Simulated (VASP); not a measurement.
# Tl6IBr: Br into a neighbouring Tl vacancy, part 4 of 4

Aim: the barrier for one hop in Tl6IBr: Br into a neighbouring Tl vacancy. The cell takes the structure of Tl3Br from the Materials Project database, with elements swapped. The cell is invented: it takes the structure of a Materials Project entry for Tl3Br (space group 139 there), with some of its atoms replaced by other elements, volume scaled by an estimate. It may not be a known or stable phase.

VASP 6.6.1, plane waves and PAW; the level of theory is named at each step.

So far. Step 3 (Relax the start): Br moved by 0.90 Å, so this state is no longer the site that was set up, and the path will join the minima actually found. Step 4 (Relax the end): The run ended after 17 ionic steps, 0.393 eV below its first step, once the forces on the free atoms met EDIFFG = -0.05.

## Step 5: Nudged elastic band

Level of this step: PBE; plane waves and PAW (Tl, Br, I) (VASP).

Images on a straight line between the ends relax across the path, while springs keep them spaced along it.

INCAR reads:

```
SYSTEM = Tl10I2Br3
PREC = Normal
ENCUT = 280
EDIFF = 1E-05
NELM = 120
ISMEAR = 1
SIGMA = 0.15
LREAL = Auto
ALGO = Fast
GGA = PE
NBANDS = 47
LWAVE = .FALSE.
LCHARG = .FALSE.
IMAGES = 3
SPRING = -5
IBRION = 1
POTIM = 0.3
NSW = 60
EDIFFG = -0.05
ISYM = 0
ISIF = 0
```

POSCAR reads:

```
Tl10I2Br3
1.0
    4.8479958549      4.8479958549      0.0000000000
   -4.8479958549      4.8479958549      0.0000000000
    0.0000000000      0.0000000000     11.7252051798
Tl Br I
10 3 2
Direct
    0.6927653094      0.3202593949      0.7581579624
    0.2694070778      0.2749984793      0.2695972050
    0.7369376496      0.7259055506      0.2811517145
    0.2030368932      0.1649832567      0.7079164690
    0.8361858054      0.8053516633      0.7126865125
    0.2478314016      0.7647238844      0.2348519094
    0.7618615930      0.2325029261      0.2630524879
    0.5011377655      0.0051443432      0.9922566896
    0.9982845695      0.4965979196      0.9948719264
    0.4692253684      0.5148462796      0.5234758403
    0.0291618827      0.9834721028      0.4243487186
    0.5268421755      0.9869870709      0.5392005482
    0.9606987024      0.4782202968      0.5332605893
    0.0001375079      0.9968864682      0.0003058024
    0.5070886821      0.4973353430      0.0221756729
```

KPOINTS reads:

```
Automatic mesh
0
Monkhorst-Pack
3 3 2
0 0 0
```

00/POSCAR reads:

```
Tl10I2Br3
1.0
    4.8479958549      4.8479958549      0.0000000000
   -4.8479958549      4.8479958549      0.0000000000
    0.0000000000      0.0000000000     11.7252051798
Tl Br I
10 3 2
Direct
    0.6927653094      0.3202593949      0.7581579624
    0.2694070778      0.2749984793      0.2695972050
    0.7369376496      0.7259055506      0.2811517145
    0.2030368932      0.1649832567      0.7079164690
    0.8361858054      0.8053516633      0.7126865125
    0.2478314016      0.7647238844      0.2348519094
    0.7618615930      0.2325029261      0.2630524879
    0.5011377655      0.0051443432      0.9922566896
    0.9982845695      0.4965979196      0.9948719264
    0.4692253684      0.5148462796      0.5234758403
    0.0291618827      0.9834721028      0.4243487186
    0.5268421755      0.9869870709      0.5392005482
    0.9606987024      0.4782202968      0.5332605893
    0.0001375079      0.9968864682      0.0003058024
    0.5070886821      0.4973353430      0.0221756729
```

01/POSCAR reads:

```
Tl10I2Br3
1.0
    4.8479958549      4.8479958549      0.0000000000
   -4.8479958549      4.8479958549      0.0000000000
    0.0000000000      0.0000000000     11.7252051798
Tl Br I
10 3 2
Direct
    0.7039050133      0.3059089572      0.7558964398
    0.2659464941      0.2698006216      0.2722214830
    0.7386838914      0.7314883794      0.2807870802
    0.2115129866      0.1781647135      0.7110565976
    0.8185976352      0.7951862307      0.7148174714
    0.2478685792      0.7610821230      0.2339079673
    0.7610093279      0.2361178088      0.2651216418
    0.4951661792     -0.0003802924      0.9907465928
    1.0042306326      0.5044358448      0.9914981438
    0.4724341750      0.5154588778      0.5209214006
    0.0848305818      0.9233520781      0.5040809248
    0.5311027728      0.9958418964      0.5275981412
    0.9648680108      0.4727804153      0.5229108960
   -0.0054317143      1.0043298348      0.0023718040
    0.5120000433      0.4926102210      0.0217851738
```

02/POSCAR reads:

```
Tl10I2Br3
1.0
    4.8479958549      4.8479958549      0.0000000000
   -4.8479958549      4.8479958549      0.0000000000
    0.0000000000      0.0000000000     11.7252051798
Tl Br I
10 3 2
Direct
    0.7150447172      0.2915585195      0.7536349172
    0.2624859105      0.2646027640      0.2748457610
    0.7404301332      0.7370712081      0.2804224460
    0.2199890800      0.1913461703      0.7141967262
    0.8010094651      0.7850207980      0.7169484303
    0.2479057569      0.7574403615      0.2329640252
    0.7601570629      0.2397326914      0.2671907956
    0.4891945930     -0.0059049281      0.9892364960
    1.0101766957      0.5122737700      0.9881243613
    0.4756429817      0.5160714760      0.5183669608
    0.1404992810      0.8632320534      0.5838131309
    0.5353633700      1.0046967220      0.5159957342
    0.9690373192      0.4673405338      0.5125612026
   -0.0110009366      1.0117732014      0.0044378057
    0.5169114045      0.4878850990      0.0213946747
```

03/POSCAR reads:

```
Tl10I2Br3
1.0
    4.8479958549      4.8479958549      0.0000000000
   -4.8479958549      4.8479958549      0.0000000000
    0.0000000000      0.0000000000     11.7252051798
Tl Br I
10 3 2
Direct
    0.7261844211      0.2772080818      0.7513733946
    0.2590253268      0.2594049064      0.2774700390
    0.7421763749      0.7426540369      0.2800578118
    0.2284651735      0.2045276271      0.7173368548
    0.7834212950      0.7748553654      0.7190793892
    0.2479429346      0.7537986001      0.2320200832
    0.7593047978      0.2433475741      0.2692599494
    0.4832230068     -0.0114295637      0.9877263992
    1.0161227588      0.5201116953      0.9847505788
    0.4788517884      0.5166840743      0.5158125210
    0.1961679801      0.8031120287      0.6635453370
    0.5396239673      1.0135515475      0.5043933271
    0.9732066277      0.4619006522      0.5022115093
   -0.0165701588      1.0192165679      0.0065038074
    0.5218227657      0.4831599771      0.0210041756
```

04/POSCAR reads:

```
Tl10I2Br3
1.0
    4.8479958549      4.8479958549      0.0000000000
   -4.8479958549      4.8479958549      0.0000000000
    0.0000000000      0.0000000000     11.7252051798
Tl Br I
10 3 2
Direct
    0.7373241250      0.2628576441      0.7491118720
    0.2555647431      0.2542070487      0.2800943170
    0.7439226167      0.7482368657      0.2796931775
    0.2369412669      0.2177090839      0.7204769834
    0.7658331248      0.7646899328      0.7212103481
    0.2479801122      0.7501568386      0.2310761411
    0.7584525327      0.2469624568      0.2713291033
    0.4772514205     -0.0169541994      0.9862163024
    1.0220688219      0.5279496205      0.9813767962
    0.4820605950      0.5172966725      0.5132580813
    0.2518366792      0.7429920040      0.7432775432
    0.5438845646      1.0224063730      0.4927909201
    0.9773759361      0.4564607707      0.4918618160
   -0.0221393810      1.0266599345      0.0085698090
    0.5267341269      0.4784348551      0.0206136765
```

PAW data sets: Tl, Br and I (PBE family, release 64).

Launch:

```sh
> mpirun -np 3 vasp_std
```

Log:

```text
[banner, memory and clock lines left out]
running    3 mpi-ranks, on    1 nodes
 each image running on    1 cores
[...]
01/POSCAR found :  3 types and      15 ions
 LDA part: xc-table for (Slater+PW92), standard interpolation
[...]
00/POSCAR found :  3 types and      15 ions
[...]
04/POSCAR found :  3 types and      15 ions
 POSCAR, INCAR and KPOINTS ok, starting setup
[...]
entering main loop
       N       E                     dE             d eps       ncg     rms          rms(c)
DAV:   1     0.413605487805E+03    0.41361E+03   -0.12345E+04   846   0.622E+02
DAV:   2     0.337593268337E+02   -0.37985E+03   -0.35872E+03  1076   0.150E+02
DAV:   3    -0.346987978564E+02   -0.68458E+02   -0.66936E+02  1211   0.719E+01
DAV:   4    -0.365016963991E+02   -0.18029E+01   -0.17941E+01  1028   0.139E+01
[...]
RMM:  14    -0.351490596523E+02   -0.27214E-04   -0.17624E-04   892   0.272E-02    0.106E-02
RMM:  15    -0.351490746308E+02   -0.14979E-04   -0.27161E-05   599   0.152E-02    0.983E-03
RMM:  16    -0.351490768938E+02   -0.22630E-05   -0.11786E-05   558   0.982E-03
   1 F= -.35149077E+02 E0= -.35152574E+02  d E =-.351491E+02
[... from here on, the cycles between the ionic steps are left out ...]
   2 F= -.35220312E+02 E0= -.35223861E+02  d E =-.712354E-01
   6 F= -.35530402E+02 E0= -.35534854E+02  d E =-.206868E-01
  11 F= -.35653683E+02 E0= -.35658113E+02  d E =-.532321E-02
  16 F= -.35683306E+02 E0= -.35686773E+02  d E =-.206572E-02
  21 F= -.35687541E+02 E0= -.35690948E+02  d E =-.496800E-03
  26 F= -.35701689E+02 E0= -.35704713E+02  d E =-.495372E-02
  31 F= -.35707095E+02 E0= -.35709975E+02  d E =-.324487E-03
  36 F= -.35711119E+02 E0= -.35713920E+02  d E =0.314460E-05
  41 F= -.35713485E+02 E0= -.35716263E+02  d E =-.314465E-02
  46 F= -.35714189E+02 E0= -.35716956E+02  d E =-.167956E-02
  51 F= -.35717668E+02 E0= -.35720387E+02  d E =-.259953E-02
  56 F= -.35718557E+02 E0= -.35721272E+02  d E =-.452001E-02
  59 F= -.35719278E+02 E0= -.35721988E+02  d E =-.420855E-02
  60 F= -.35720192E+02 E0= -.35722894E+02  d E =-.913660E-03
 BRION: g(F)=  0.829E-03 g(S)=  0.000E+00
 BRIONS problems: POTIM should be increased
 retain N=  1 mean eig=24.14
 eig:  24.144
```

Run time: 25 min. Hardware: 3 MPI ranks of AMD EPYC 7R43, shared host; peak memory 0.63 GiB.

Parts of OUTCAR (step 5):

```text
  tangential force (eV/A)        -0.042093
  left and right image   1.467971  1.475115 A

  tangential force (eV/A)        -0.022666
  left and right image   1.495443  1.503825 A

 k-point     1 :       0.0000    0.0000    0.2500
  band No.  band energies     occupation
    ...
     29       0.9182      2.00000
     30       1.5368      2.00000
     31       1.8595      2.00000
     32       2.1013      2.00000
     33       2.8562      2.06364
     34       3.3054     -0.02112
     35       3.5935     -0.00000
     36       3.7413     -0.00000
     37       3.9098     -0.00000
     38       4.6195     -0.00000
    ...

 POSITION                                       TOTAL-FORCE (eV/Angst)
 -----------------------------------------------------------------------------------
      1.84053      4.80288      8.71388        -0.003114     -0.003805      0.002105
      0.01110      2.68579      3.35785         0.005160      0.023078      0.005151
      0.16796      7.01577      3.43867         0.016343     -0.025228     -0.000894
      0.07414      1.77275      8.24884        -0.007061      0.000243      0.001550
      0.19562      7.94268      8.25572         0.006236      0.002859     -0.002211
     -2.71490      4.90884      2.85597        -0.016772      0.003104     -0.001754
      2.78633      4.76490      3.39325         0.032504     -0.006953     -0.005708
     -2.42800      7.30392     11.74055        -0.002909      0.001954     -0.000021
     -2.41904      2.39390     11.78072        -0.000752     -0.003196      0.004265
     -0.58082      4.84452      6.10504        -0.012737      0.004970      0.007205
     -3.85096      4.91163      5.76787        -0.012454      0.004777     -0.011177
     -2.11131      7.83855      6.09793         0.004816      0.000516      0.006576
      2.54054      6.66091      6.03362        -0.007584      0.004373      0.000390
      4.88644      4.84547     -0.05466        -0.000474     -0.004665     -0.003348
      0.02660      4.84942      0.33393        -0.001204     -0.002027     -0.002129
 -----------------------------------------------------------------------------------
    total drift:                               -0.001342     -0.006457      0.009356

  FREE ENERGIE OF THE ION-ELECTRON SYSTEM (eV)
  ---------------------------------------------------
  free  energy   TOTEN  =       -35.7201918888 eV

  energy  without entropy=      -35.7282983057  energy(sigma->0) =      -35.72289403

  tangential force (eV/A)        -0.030328
  left and right image   1.501969  1.510745 A

[... 5 parts as in an earlier step ...]

[... 10 further parts left out ...]
[key lines of the parts left out:]
E-fermi :   3.0188
```

The band used up its steps before its forces met the threshold, so no barrier is taken from it.

## Step 6: Results

```json
{"result": "none"}
```

What this shows: The session ends without its result: «nudged elastic band» used up its steps.

[Lines on the potential files, build, host, timing and source positions are cut from VASP's logs without a mark.]

[Logs are printed without paths, hosts, clocks, repeated set-up lines and the standing remarks that a program may print on its own settings, such as how far it seeks lower states.]

[Hosts, paths, dates, database ids (printed as entryN), source tags and the programs' standing remarks are cut or masked in the printed files.]

[Runs that stopped without an error message from VASP are left out.]
